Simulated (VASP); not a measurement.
# Sb2Au (Fm-3m) in VASP: single point with r2SCAN+D3(BJ)

Aim: the single point of Sb2Au with r2SCAN+D3(BJ).

All numbers are computed with VASP 6.6.1; they aren't measurements. Logs are shortened: lines on timing, memory, paths and dates and some standing lists are left out, and cuts for length are marked.

### 1 The structure

The structure is cubic, space group Fm-3m (No. 225). The conventional cell has a = 6.656 Å, b = 6.656 Å, c = 6.656 Å, α = 90.00°, β = 90.00°, γ = 90.00°. Sb (site symmetry -43m) has 4 Au at 2.88 Å as nearest neighbours. Au (site symmetry m-3m) is surrounded by 8 Sb at 2.88 Å.

### 2 Single point, r2SCAN+D3(BJ)

Input file POSCAR:

```
Sb2Au
1.0
    0.0000000000      3.3280000000      3.3280000000
    3.3280000000      0.0000000000      3.3280000000
    3.3280000000      3.3280000000      0.0000000000
Sb Au
2 1
Direct
    0.2500000000      0.2500000000      0.2500000000
    0.7500000000      0.7500000000      0.7500000000
    0.0000000000      0.0000000000      0.0000000000
```

Input file INCAR.step1:

```
SYSTEM = Sb2Au
PREC     = Accurate       ! precision mode
ENCUT    = 520            ! plane-wave cutoff, eV
ISMEAR   = -1             ! smearing method
SIGMA    = 0.1            ! smearing width, eV
LREAL    = .False.        ! projectors in reciprocal space
LASPH    = .True.         ! aspherical terms in the spheres
NELM     = 100            ! most SCF steps
NBANDS   = 18             ! bands
GGA      = PE             ! functional
ALGO     = Normal         ! electronic algorithm
EDIFF    = 1E-4           ! SCF threshold, eV
LWAVE    = .True.         ! write WAVECAR
LCHARG   = .False.        ! write CHGCAR
```

Input file INCAR.step2:

```
SYSTEM = Sb2Au
PREC     = Accurate       ! precision mode
ENCUT    = 520            ! plane-wave cutoff, eV
EDIFF    = 1E-6           ! SCF threshold, eV
ISMEAR   = -1             ! smearing method
SIGMA    = 0.1            ! smearing width, eV
LREAL    = .False.        ! projectors in reciprocal space
LASPH    = .True.         ! aspherical terms in the spheres
NELM     = 100            ! most SCF steps
ALGO     = Normal         ! electronic algorithm
ISIF     = 2              ! what is computed and relaxed
LWAVE    = .False.        ! write WAVECAR
LCHARG   = .False.        ! write CHGCAR
METAGGA  = R2SCAN         ! meta-GGA
LMIXTAU  = .True.       
IVDW     = 12             ! dispersion correction
VDW_S6   = 1.0          
VDW_S8   = 0.78981345   
VDW_A1   = 0.49484001   
VDW_A2   = 5.73083694   
NBANDS   = 18             ! bands
ISTART   = 1
```

Input file KPOINTS:

```
Automatic mesh
0
Gamma
  4 4 4
  0 0 0
```

Potentials or basis: VASP PAW PBE potentials, release 64 (Sb, Au).

The run is started by

```
cat potpaw_PBE.64/Sb/POTCAR potpaw_PBE.64/Au/POTCAR > POTCAR
cp INCAR.step1 INCAR
mpirun -np 1 vasp_std > vasp.out
cp INCAR.step2 INCAR
mpirun -np 1 vasp_std > vasp.out
```

OUTCAR:

```text
SYSTEM = Sb2Au
   PREC = Accurate
   ENCUT = 520
   EDIFF = 1E-6
   ISMEAR = -1
   LREAL = .False.
   LASPH = .True.
   NELM = 100
   ISIF = 2
   METAGGA = R2SCAN
   IVDW = 12
   ISTART = 1
 IVDW          = 12

 ion  position               nearest neighbor table
   1  0.250  0.250  0.250-   3 2.88   3 2.88   3 2.88   3 2.88   2 3.33   2 3.33   2 3.33   2 3.33
                             2 3.33   2 3.33
   2  0.750  0.750  0.750-   3 2.88   3 2.88   3 2.88   3 2.88   1 3.33   1 3.33   1 3.33   1 3.33
                             1 3.33   1 3.33
   3  0.000  0.000  0.000-   2 2.88   2 2.88   2 2.88   1 2.88   2 2.88   1 2.88   1 2.88   1 2.88

  LATTYP: Found a face centered cubic cell.
 ALAT       =     6.6560000000

  Lattice vectors:

 A1 = (   0.0000000000,   3.3280000000,   3.3280000000)
 A2 = (   3.3280000000,   0.0000000000,   3.3280000000)
 A3 = (   3.3280000000,   3.3280000000,   0.0000000000)

Analysis of symmetry for initial positions (statically):
=====================================================================
 Subroutine PRICEL returns:
 Original cell was already a primitive cell.

 Routine SETGRP: Setting up the symmetry group for a
 face centered cubic supercell.

 Subroutine GETGRP returns: Found 48 space group operations
 (whereof 48 operations were pure point group operations)
 out of a pool of 48 trial point group operations.

The static configuration has the point symmetry O_h .

Analysis of symmetry for dynamics (positions and initial velocities):
=====================================================================
 Subroutine PRICEL returns:
 Original cell was already a primitive cell.

 Routine SETGRP: Setting up the symmetry group for a
 face centered cubic supercell.

 Subroutine GETGRP returns: Found 48 space group operations
 (whereof 48 operations were pure point group operations)
 out of a pool of 48 trial point group operations.

The dynamic configuration has the point symmetry O_h .

 Subroutine INISYM returns: Found 48 space group operations
 (whereof 48 operations are pure point group operations),
 and found     1 'primitive' translations

----------------------------------------------------------------------------------------

                                     Primitive cell

  volume of cell :      73.7191

  direct lattice vectors                    reciprocal lattice vectors
     0.000000000  3.328000000  3.328000000    -0.150240385  0.150240385  0.150240385
     3.328000000  0.000000000  3.328000000     0.150240385 -0.150240385  0.150240385
     3.328000000  3.328000000  0.000000000     0.150240385  0.150240385 -0.150240385

  length of vectors
     4.706502736  4.706502736  4.706502736     0.260223980  0.260223980  0.260223980

  position of ions in fractional coordinates (direct lattice)
     0.250000000  0.250000000  0.250000000
     0.750000000  0.750000000  0.750000000
     0.000000000  0.000000000  0.000000000

  ion indices of the primitive-cell ions
   primitive index   ion index
                 1           1
                 2           2
                 3           3

----------------------------------------------------------------------------------------

 KPOINTS: Automatic mesh

Automatic generation of k-mesh.
 Grid dimensions read from file:
 generate k-points for:    4    4    4

 Generating k-lattice:

  Cartesian coordinates                     Fractional coordinates (reciprocal lattice)
    -0.037560096  0.037560096  0.037560096     0.250000000  0.000000000  0.000000000
     0.037560096 -0.037560096  0.037560096     0.000000000  0.250000000  0.000000000
     0.037560096  0.037560096 -0.037560096     0.000000000  0.000000000  0.250000000

  Length of vectors
     0.065055995  0.065055995  0.065055995

  Shift w.r.t. Gamma in fractional coordinates (k-lattice)
     0.000000000  0.000000000  0.000000000

 Subroutine IBZKPT returns following result:
 ===========================================

 Found      8 irreducible k-points:

 Following reciprocal coordinates:
            Coordinates               Weight
  0.000000  0.000000  0.000000      1.000000
  0.250000  0.000000  0.000000      8.000000
  0.500000  0.000000  0.000000      4.000000
  0.250000  0.250000  0.000000      6.000000
  0.500000  0.250000  0.000000     24.000000
 -0.250000  0.250000  0.000000     12.000000
  0.500000  0.500000  0.000000      3.000000
 -0.250000  0.500000  0.250000      6.000000
   k-points           NKPTS =      8   k-points in BZ     NKDIM =      8   number of bands    NBANDS=     18
   number of dos      NEDOS =    301   number of ions     NIONS =      3
   total plane-waves  NPLWV =  46656
   dimension x,y,z NGX =    36 NGY =   36 NGZ =   36
   dimension x,y,z NGXF=    72 NGYF=   72 NGZF=   72
   ions per type =               2   1
   NGX,Y,Z   is equivalent  to a cutoff of  12.72, 12.72, 12.72 a.u.
   NGXF,Y,Z  is equivalent  to a cutoff of  25.43, 25.43, 25.43 a.u.
 SYSTEM =  Sb2Au
   PREC   = accura    normal or accurate (medium, high low for compatibility)
   ISTART =      1    job   : 0-new  1-cont  2-samecut
   ICHARG =      0    charge: 1-file 2-atom 10-const
   ISPIN  =      1    spin polarized calculation?
   LNONCOLLINEAR =      F non collinear calculations
   LSORBIT =      F    spin-orbit coupling
   LASPH  =      T    aspherical Exc in radial PAW
   ENCUT  =  520.0 eV  38.22 Ry    6.18 a.u.   8.75  8.75  8.75*2*pi/ulx,y,z
   NELM   =    100;   NELMIN=  2; NELMDL=  0     # of ELM steps
   EDIFF  = 0.1E-05   stopping-criterion for ELM
   LREAL  =      F    real-space projection
   EDIFFG = 0.1E-04   stopping-criterion for IOM
   NSW    =      0    number of steps for IOM
   IBRION =     -1    ionic relax: 0-MD 1-quasi-New 2-CG
   NFREE  =      0    steps in history (QN), initial steepest desc. (CG)
   ISIF   =      2    stress and relaxation
   ISYM   =      2    0-nonsym 1-usesym 2-fastsym
   POTIM  = 0.5000    time-step for ionic-motion
   TEBEG  =    0.0;   TEEND  =   0.0 temperature during run
   PSTRESS=    0.0 pullay stress
   NELECT =      21.0000    total number of electrons
   NUPDOWN=      -1.0000    fix difference up-down
   EMIN   =  10.00;   EMAX   =-10.00  energy-range for DOS
   EFERMI =   0.00;   METHOD = LEGACY
   ISMEAR =    -1;   SIGMA  =   0.10  broadening in eV -4-tet -1-fermi 0-gaus
   EFERMI_NEDOS =   21; number of points for ismear=-14 and -15
   IALGO  =     38    algorithm
   IMIX   =      4    mixing-type and parameters
     AMIX     =   0.40;   BMIX     =  1.00
     AMIX_MAG =   1.60;   BMIX_MAG =  1.00
  volume/ion in A,a.u.               =      24.57       165.83
  Fermi-wavevector in a.u.,A,eV,Ry     =   1.077179  2.035573 15.787043  1.160315
  Thomas-Fermi vector in A             =   2.213084
   LORBIT       =      0    0 simple, 1 ext, 2 COOP (PROOUT), +10 PAW based schemes
   METAGGA = R2SCAN    functional components
   LHFCALC =     F    Hartree Fock is set to
   AEXX    =    0.0000 exact exchange contribution
   IVDW    =    12    specifies the selected vdW correction
   LEPSILON=     F    determine dielectric tensor
   LRPA    =     F    only Hartree local field effects (RPA)
 non-spin polarized calculation
  energy-cutoff  :      520.00
  volume of cell :       73.72
 maximum number of plane-waves:      2012
 NGX is ok and might be reduce to    36
   NGX = 17   NGY = 17   NGZ = 17

 number of electron      20.9999999 magnetization

 Free energy of the ion-electron system (eV)
  ---------------------------------------------------
  ext. energy  EPLUGINS =         0.00000000
  ---------------------------------------------------
  free energy    TOTEN  =      -101.48276241 eV

  energy without entropy =     -101.45856325  energy(sigma->0) =     -101.47066283

 E-fermi :   8.8463     XC(G=0): -11.1088

 val. band max:        8.4680889413   @ k =   0.2500   0.0000   0.0000
 cond. band min:       8.9725318968   @ k =   0.5000   0.0000   0.0000
 fundamental gap:      0.5044429555
 Fermi energy:         8.8462941325

 k-point     1 :       0.0000    0.0000    0.0000
  band No.  band energies     occupation
      1      -4.8611      2.00000
      2       1.7265      2.00000
      3       1.7265      2.00000
      4       1.7265      2.00000
      5       1.8592      2.00000
      6       3.0919      2.00000
[... 10 lines left out ...]
     17      11.5587      0.00000
     18      15.1440      0.00000

 k-point     2 :       0.2500    0.0000    0.0000
  band No.  band energies     occupation
      1      -4.2179      2.00000
      2      -0.3968      2.00000
      3       1.9446      2.00000
      4       1.9446      2.00000
      5       3.0444      2.00000
      6       3.0444      2.00000
[... 10 lines left out ...]
     17      15.7847      0.00000
     18      17.3507      0.00000

 k-point     3 :       0.5000    0.0000    0.0000
  band No.  band energies     occupation
      1      -2.8313      2.00000
      2      -2.0945      2.00000
      3       2.1321      2.00000
      4       2.1321      2.00000
      5       2.7560      2.00000
      6       3.1309      2.00000
[... 10 lines left out ...]
     17      15.2854      0.00000
     18      17.9389      0.00000

 k-point     4 :       0.2500    0.2500    0.0000
  band No.  band energies     occupation
      1      -4.0028      2.00000
      2      -0.4648      2.00000
      3       2.0330      2.00000
      4       2.0330      2.00000
      5       2.6553      2.00000
      6       3.1533      2.00000
[... 10 lines left out ...]
     17      14.5783      0.00000
     18      15.6373      0.00000

 k-point     5 :       0.5000    0.2500    0.0000
  band No.  band energies     occupation
      1      -2.7360      2.00000
      2      -1.5960      2.00000
      3       1.8137      2.00000
      4       2.3676      2.00000
      5       2.4130      2.00000
      6       2.9858      2.00000
[... 10 lines left out ...]
     17      16.8456      0.00000
     18      17.8598      0.00000

 k-point     6 :      -0.2500    0.2500    0.0000
  band No.  band energies     occupation
      1      -3.2330      2.00000
      2      -1.3241      2.00000
      3       1.9563      2.00000
      4       2.3142      2.00000
      5       2.8530      2.00000
      6       2.8587      2.00000
[... 10 lines left out ...]
     17      16.2709      0.00000
     18      17.0821      0.00000

 k-point     7 :       0.5000    0.5000    0.0000
  band No.  band energies     occupation
      1      -2.4034      2.00000
      2      -1.2763      2.00000
      3       0.6708      2.00000
      4       2.7728      2.00000
      5       2.7728      2.00000
      6       3.2160      2.00000
[... 10 lines left out ...]
     17      17.0396      0.00000
     18      17.2399      0.00000

 k-point     8 :      -0.2500    0.5000    0.2500
  band No.  band energies     occupation
      1      -1.9137      2.00000
      2      -1.9137      2.00000
      3       1.1555      2.00000
      4       1.9884      2.00000
      5       2.7779      2.00000
      6       3.0339      2.00000
[... 10 lines left out ...]
     17      16.7389      0.00000
     18      18.7686      0.00000

------------------------ aborting loop because EDIFF is reached ----------------------------------------

 Edisp (eV)   -0.76206

 E8    (eV) :    -0.2784

  FORCE on cell =-STRESS in cart. coord.  units (eV):
  Direction    XX          YY          ZZ          XY          YZ          ZX
  --------------------------------------------------------------------------------------
  -------------------------------------------------------------------------------------
  Total       2.77302     2.77302     2.77302     0.00000     0.00000    -0.00000
  in kB      60.26752    60.26752    60.26752     0.00000     0.00000    -0.00000
  external pressure =       60.27 kB  Pullay stress =        0.00 kB

 VOLUME and BASIS-vectors are now :
 -----------------------------------------------------------------------------
  energy-cutoff  :      520.00
  volume of cell :       73.72
      direct lattice vectors                 reciprocal lattice vectors
     0.000000000  3.328000000  3.328000000    -0.150240385  0.150240385  0.150240385
     3.328000000  0.000000000  3.328000000     0.150240385 -0.150240385  0.150240385
     3.328000000  3.328000000  0.000000000     0.150240385  0.150240385 -0.150240385

 POSITION                                       TOTAL-FORCE (eV/Angst)
 -----------------------------------------------------------------------------------
      1.66400      1.66400      1.66400         0.000000      0.000000      0.000000
      4.99200      4.99200      4.99200         0.000000      0.000000     -0.000000
      0.00000      0.00000      0.00000        -0.000000     -0.000000     -0.000000
 -----------------------------------------------------------------------------------
    total drift:                               -0.000000      0.000000      0.000000

  FREE ENERGIE OF THE ION-ELECTRON SYSTEM (eV)
  ---------------------------------------------------
  free  energy   TOTEN  =      -102.2448193010 eV

  energy  without entropy=     -102.2206201416  energy(sigma->0) =     -102.23271972
```

It took 50 s on 1 thread of AMD EPYC 7R13 (Zen 3), shared host; peak memory 0.19 GiB.

What came out:

| Property | Result |
| --- | --- |
| Free energy | -102.2448 eV |
| Pressure | 6.0 GPa |
| Band gap on the k mesh | none (metal or under the smearing width) |
| Dispersion energy per atom | -0.254 eV |

Caveat: the k mesh is coarse (spacing up to 0.41 Å⁻¹), so the values aren't converged; three body term missing; the PAW data sets were made with another functional, which shifts forces and pressure a little; pairwise dispersion overbinds metals, which lowers pressure and volume.
